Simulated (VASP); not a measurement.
# TaBeB (P-6m2) in VASP: single point with r2SCAN

Aim: the single point of TaBeB with r2SCAN.

Everything below comes from runs of VASP 6.6.1. Logs are shortened: lines on timing, memory, paths and dates and some standing lists are left out, and cuts for length are marked.

### 1 The structure

Symmetry: P-6m2, No. 187, hexagonal system. Conventional cell: a = 3.250 Å, b = 3.250 Å, c = 3.246 Å, α = 90.00°, β = 90.00°, γ = 120.00°. Ta (site symmetry -6m2) is surrounded by 6 B at 2.48 Å and 6 Be at 2.48 Å. Be (site symmetry -6m2) has 3 B at 1.88 Å as nearest neighbours. B (site symmetry -6m2) has 3 Be at 1.88 Å as nearest neighbours.

The cell comes from a database or a generator and needn't be the stable form of this composition.

### 2 Single point, r2SCAN

POSCAR reads:

```
TaBeB
1.0
    3.2499040000      0.0000000000      0.0000000000
   -1.6249520000      2.8145000000      0.0000000000
    0.0000000000      0.0000000000      3.2461030000
Ta Be B
1 1 1
Direct
    0.3333330000      0.6666670000      0.0000000000
    0.6666670000      0.3333330000      0.5000000000
    0.0000000000      0.0000000000      0.5000000000
```

INCAR.step1 reads:

```
SYSTEM = TaBeB
  PREC = Accurate
  ENCUT = 520
  ISMEAR = 1
  SIGMA = 0.05
  LREAL = .False.
  LASPH = .True.
  NELM = 100
  NBANDS = 15
  GGA = PE
  ALGO = Normal
  EDIFF = 1E-4
  LWAVE = .True.
  LCHARG = .False.
```

INCAR.step2 reads:

```
SYSTEM = TaBeB
  PREC = Accurate
  ENCUT = 520
  EDIFF = 1E-7
  ISMEAR = 1
  SIGMA = 0.05
  LREAL = .False.
  LASPH = .True.
  NELM = 100
  ALGO = Normal
  ISIF = 2
  LWAVE = .False.
  LCHARG = .False.
  METAGGA = R2SCAN
  LMIXTAU = .True.
  NBANDS = 15
  ISTART = 1
```

KPOINTS reads:

```
Automatic mesh
0
Gamma
  8 8 7
  0 0 0
```

Potentials or basis: VASP PAW PBE potentials, release 64 (Ta_pv, Be, B).

The run is started by

```sh
cat potpaw_PBE.64/Ta_pv/POTCAR potpaw_PBE.64/Be/POTCAR potpaw_PBE.64/B/POTCAR > POTCAR
cp INCAR.step1 INCAR
mpirun -np 1 vasp_std > vasp.out
cp INCAR.step2 INCAR
mpirun -np 1 vasp_std > vasp.out
```

OUTCAR:

```text
SYSTEM = TaBeB
   PREC = Accurate
   ENCUT = 520
   EDIFF = 1E-7
   ISMEAR = 1
   LREAL = .False.
   LASPH = .True.
   NELM = 100
   ISIF = 2
   METAGGA = R2SCAN
   ISTART = 1

 ion  position               nearest neighbor table
   1  0.333  0.667  0.000-   3 2.48   3 2.48   2 2.48   2 2.48   2 2.48   2 2.48   3 2.48   3 2.48
                             3 2.48   3 2.48   2 2.48   2 2.48
   2  0.667  0.333  0.500-   3 1.88   3 1.88   3 1.88   1 2.48   1 2.48   1 2.48   1 2.48   1 2.48
                             1 2.48
   3  0.000  0.000  0.500-   2 1.88   2 1.88   2 1.88   1 2.48   1 2.48   1 2.48   1 2.48   1 2.48
                             1 2.48

  LATTYP: Found a hexagonal cell.
 ALAT       =     3.2499040000
 C/A-ratio  =     0.9988304270

  Lattice vectors:

 A1 = (   3.2499040000,   0.0000000000,   0.0000000000)
 A2 = (  -1.6249520000,   2.8145000000,   0.0000000000)
 A3 = (   0.0000000000,   0.0000000000,   3.2461030000)

Analysis of symmetry for initial positions (statically):
=====================================================================
 Subroutine PRICEL returns:
 Original cell was already a primitive cell.

 Routine SETGRP: Setting up the symmetry group for a
 hexagonal supercell.

 Subroutine GETGRP returns: Found 12 space group operations
 (whereof 12 operations were pure point group operations)
 out of a pool of 24 trial point group operations.

The static configuration has the point symmetry D_3h.

Analysis of symmetry for dynamics (positions and initial velocities):
=====================================================================
 Subroutine PRICEL returns:
 Original cell was already a primitive cell.

 Routine SETGRP: Setting up the symmetry group for a
 hexagonal supercell.

 Subroutine GETGRP returns: Found 12 space group operations
 (whereof 12 operations were pure point group operations)
 out of a pool of 24 trial point group operations.

The dynamic configuration has the point symmetry D_3h.

 Subroutine INISYM returns: Found 12 space group operations
 (whereof 12 operations are pure point group operations),
 and found     1 'primitive' translations

----------------------------------------------------------------------------------------

                                     Primitive cell

  volume of cell :      29.6916

  direct lattice vectors                    reciprocal lattice vectors
     3.249904000  0.000000000  0.000000000     0.307701397  0.177651448  0.000000000
    -1.624952000  2.814500000  0.000000000     0.000000000  0.355302896  0.000000000
[... 101 lines left out ...]
   EFERMI =   0.00;   METHOD = LEGACY
   ISMEAR =     1;   SIGMA  =   0.05  broadening in eV -4-tet -1-fermi 0-gaus
   EFERMI_NEDOS =   21; number of points for ismear=-14 and -15
   IALGO  =     38    algorithm
   IMIX   =      4    mixing-type and parameters
     AMIX     =   0.40;   BMIX     =  1.00
     AMIX_MAG =   1.60;   BMIX_MAG =  1.00
  volume/ion in A,a.u.               =       9.90        66.79
  Fermi-wavevector in a.u.,A,eV,Ry     =   1.332202  2.517497 24.147111  1.774763
  Thomas-Fermi vector in A             =   2.461155
   LORBIT       =      0    0 simple, 1 ext, 2 COOP (PROOUT), +10 PAW based schemes
   METAGGA = R2SCAN    functional components
   LHFCALC =     F    Hartree Fock is set to
   AEXX    =    0.0000 exact exchange contribution
   IVDW    =     0    specifies the selected vdW correction
   LEPSILON=     F    determine dielectric tensor
   LRPA    =     F    only Hartree local field effects (RPA)
 non-spin polarized calculation
 Methfessel and Paxton  Order N= 1 SIGMA  =   0.05
  energy-cutoff  :      520.00
  volume of cell :       29.69
 maximum number of plane-waves:       816
   NGX = 13   NGY = 13   NGZ = 13

 number of electron      16.0000001 magnetization

 Free energy of the ion-electron system (eV)
  ---------------------------------------------------
  ext. energy  EPLUGINS =         0.00000000
  ---------------------------------------------------
  free energy    TOTEN  =       -62.41357488 eV

  energy without entropy =      -62.41350653  energy(sigma->0) =      -62.41355210

 E-fermi :   7.2279     XC(G=0): -13.5559

 val. band max:        7.1554297307   @ k =   0.2500   0.2500   0.0000
 cond. band min:       7.2397591552   @ k =   0.2500   0.2500   0.0000
 fundamental gap:      0.0843294245
 Fermi energy:         7.2278664324

 k-point     1 :       0.0000    0.0000    0.0000
  band No.  band energies     occupation
      1     -28.5527      2.00000
      2     -28.3993      2.00000
      3     -28.3993      2.00000
      4      -5.5165      2.00000
      5       4.1043      2.00000
      6       4.3411      2.00000
      7       4.3412      2.00000
      8       6.6504      2.00000
      9       9.9635      0.00000
     10       9.9635      0.00000
     11      12.3838      0.00000
     12      12.3839      0.00000
     13      13.3161      0.00000
     14      14.6362      0.00000
[... 401 lines left out ...]
      2     -28.6800      2.00000
      3     -28.4610      2.00000
      4      -2.3035      2.00000
      5       0.8593      2.00000
      6       3.6058      2.00000
      7       3.6862      2.00000
      8       4.7188      2.00000
      9       9.9114      0.00000
     10       9.9231      0.00000
     11      12.9235      0.00000
     12      12.9268      0.00000
     13      14.9587      0.00000
     14      18.1474      0.00000
     15      18.2521      0.00000

 [... further k-points ...]

------------------------ aborting loop because EDIFF is reached ----------------------------------------

  FORCE on cell =-STRESS in cart. coord.  units (eV):
  Direction    XX          YY          ZZ          XY          YZ          ZX
  --------------------------------------------------------------------------------------
  -------------------------------------------------------------------------------------
  Total        0.0103040      0.0103040     -0.0374307      0.0000000      0.0000000     -0.0000000
  in kB        0.5560074      0.5560076     -2.0197796      0.0000000      0.0000000     -0.0000000
  external PRESSURE =      -0.3025882 kB  Pullay stress =       0.0000000 kB

 VOLUME and BASIS-vectors are now :
 -----------------------------------------------------------------------------
  energy-cutoff  :      520.00
  volume of cell :       29.69
      direct lattice vectors                 reciprocal lattice vectors
     3.249904000  0.000000000  0.000000000     0.307701397  0.177651448  0.000000000
    -1.624952000  2.814500000  0.000000000     0.000000000  0.355302896  0.000000000
     0.000000000  0.000000000  3.246103000     0.000000000  0.000000000  0.308061697

 POSITION                                       TOTAL-FORCE (eV/Angst)
 -----------------------------------------------------------------------------------
     -0.00000      1.87633      0.00000        -0.000000     -0.000000      0.000000
      1.62495      0.93817      1.62305        -0.000000      0.000000      0.000000
      0.00000      0.00000      1.62305         0.000000     -0.000000      0.000000
 -----------------------------------------------------------------------------------
    total drift:                                0.000524     -0.000302      0.000000

  FREE ENERGIE OF THE ION-ELECTRON SYSTEM (eV)
  ---------------------------------------------------
  free  energy   TOTEN  =       -62.4135748810 eV

  energy  without entropy=      -62.4135065322  energy(sigma->0) =      -62.41355210
```

OSZICAR.step1:

```text
N       E                     dE             d eps       ncg     rms          rms(c)
DAV:   1     0.777313974156E+02    0.77731E+02   -0.84575E+03  1200   0.106E+03
DAV:   2    -0.255572051468E+02   -0.10329E+03   -0.98924E+02  1459   0.278E+02
DAV:   3    -0.278459624741E+02   -0.22888E+01   -0.22717E+01  1641   0.387E+01
DAV:   4    -0.278590142317E+02   -0.13052E-01   -0.13049E-01  1305   0.323E+00
DAV:   5    -0.278591319576E+02   -0.11773E-03   -0.11771E-03  1641   0.276E-01    0.208E+01
DAV:   6    -0.244079951097E+02    0.34511E+01   -0.44875E+00  1417   0.205E+01    0.727E+00
DAV:   7    -0.243358553134E+02    0.72140E-01   -0.50259E-01  1515   0.542E+00    0.312E+00
DAV:   8    -0.243211950263E+02    0.14660E-01   -0.54441E-02  1354   0.165E+00    0.440E-01
DAV:   9    -0.243183874130E+02    0.28076E-02   -0.10804E-02  1312   0.895E-01    0.177E-01
DAV:  10    -0.243177860276E+02    0.60139E-03   -0.15088E-03  1375   0.406E-01    0.408E-02
DAV:  11    -0.243177877924E+02   -0.17648E-05   -0.67861E-05   978   0.804E-02
   1 F= -.24317788E+02 E0= -.24317734E+02  d E =-.161483E-03
```

Wall time 30 s (1 thread of Intel Xeon Platinum 8488C (Sapphire Rapids), shared host); peak memory 0.16 GiB.

Results:

```yaml
Free_energy: -62.4136 eV
Pressure: 0.0 GPa
Band_gap_on_the_k_mesh: none (metal or under the smearing width)
```

Stress tensor (GPa, compression positive):
```
 0.06  0.00  0.00
 0.00  0.06  0.00
 0.00  0.00 -0.20
```

Caveat: the PAW data sets were made with another functional, which shifts forces and pressure a little.
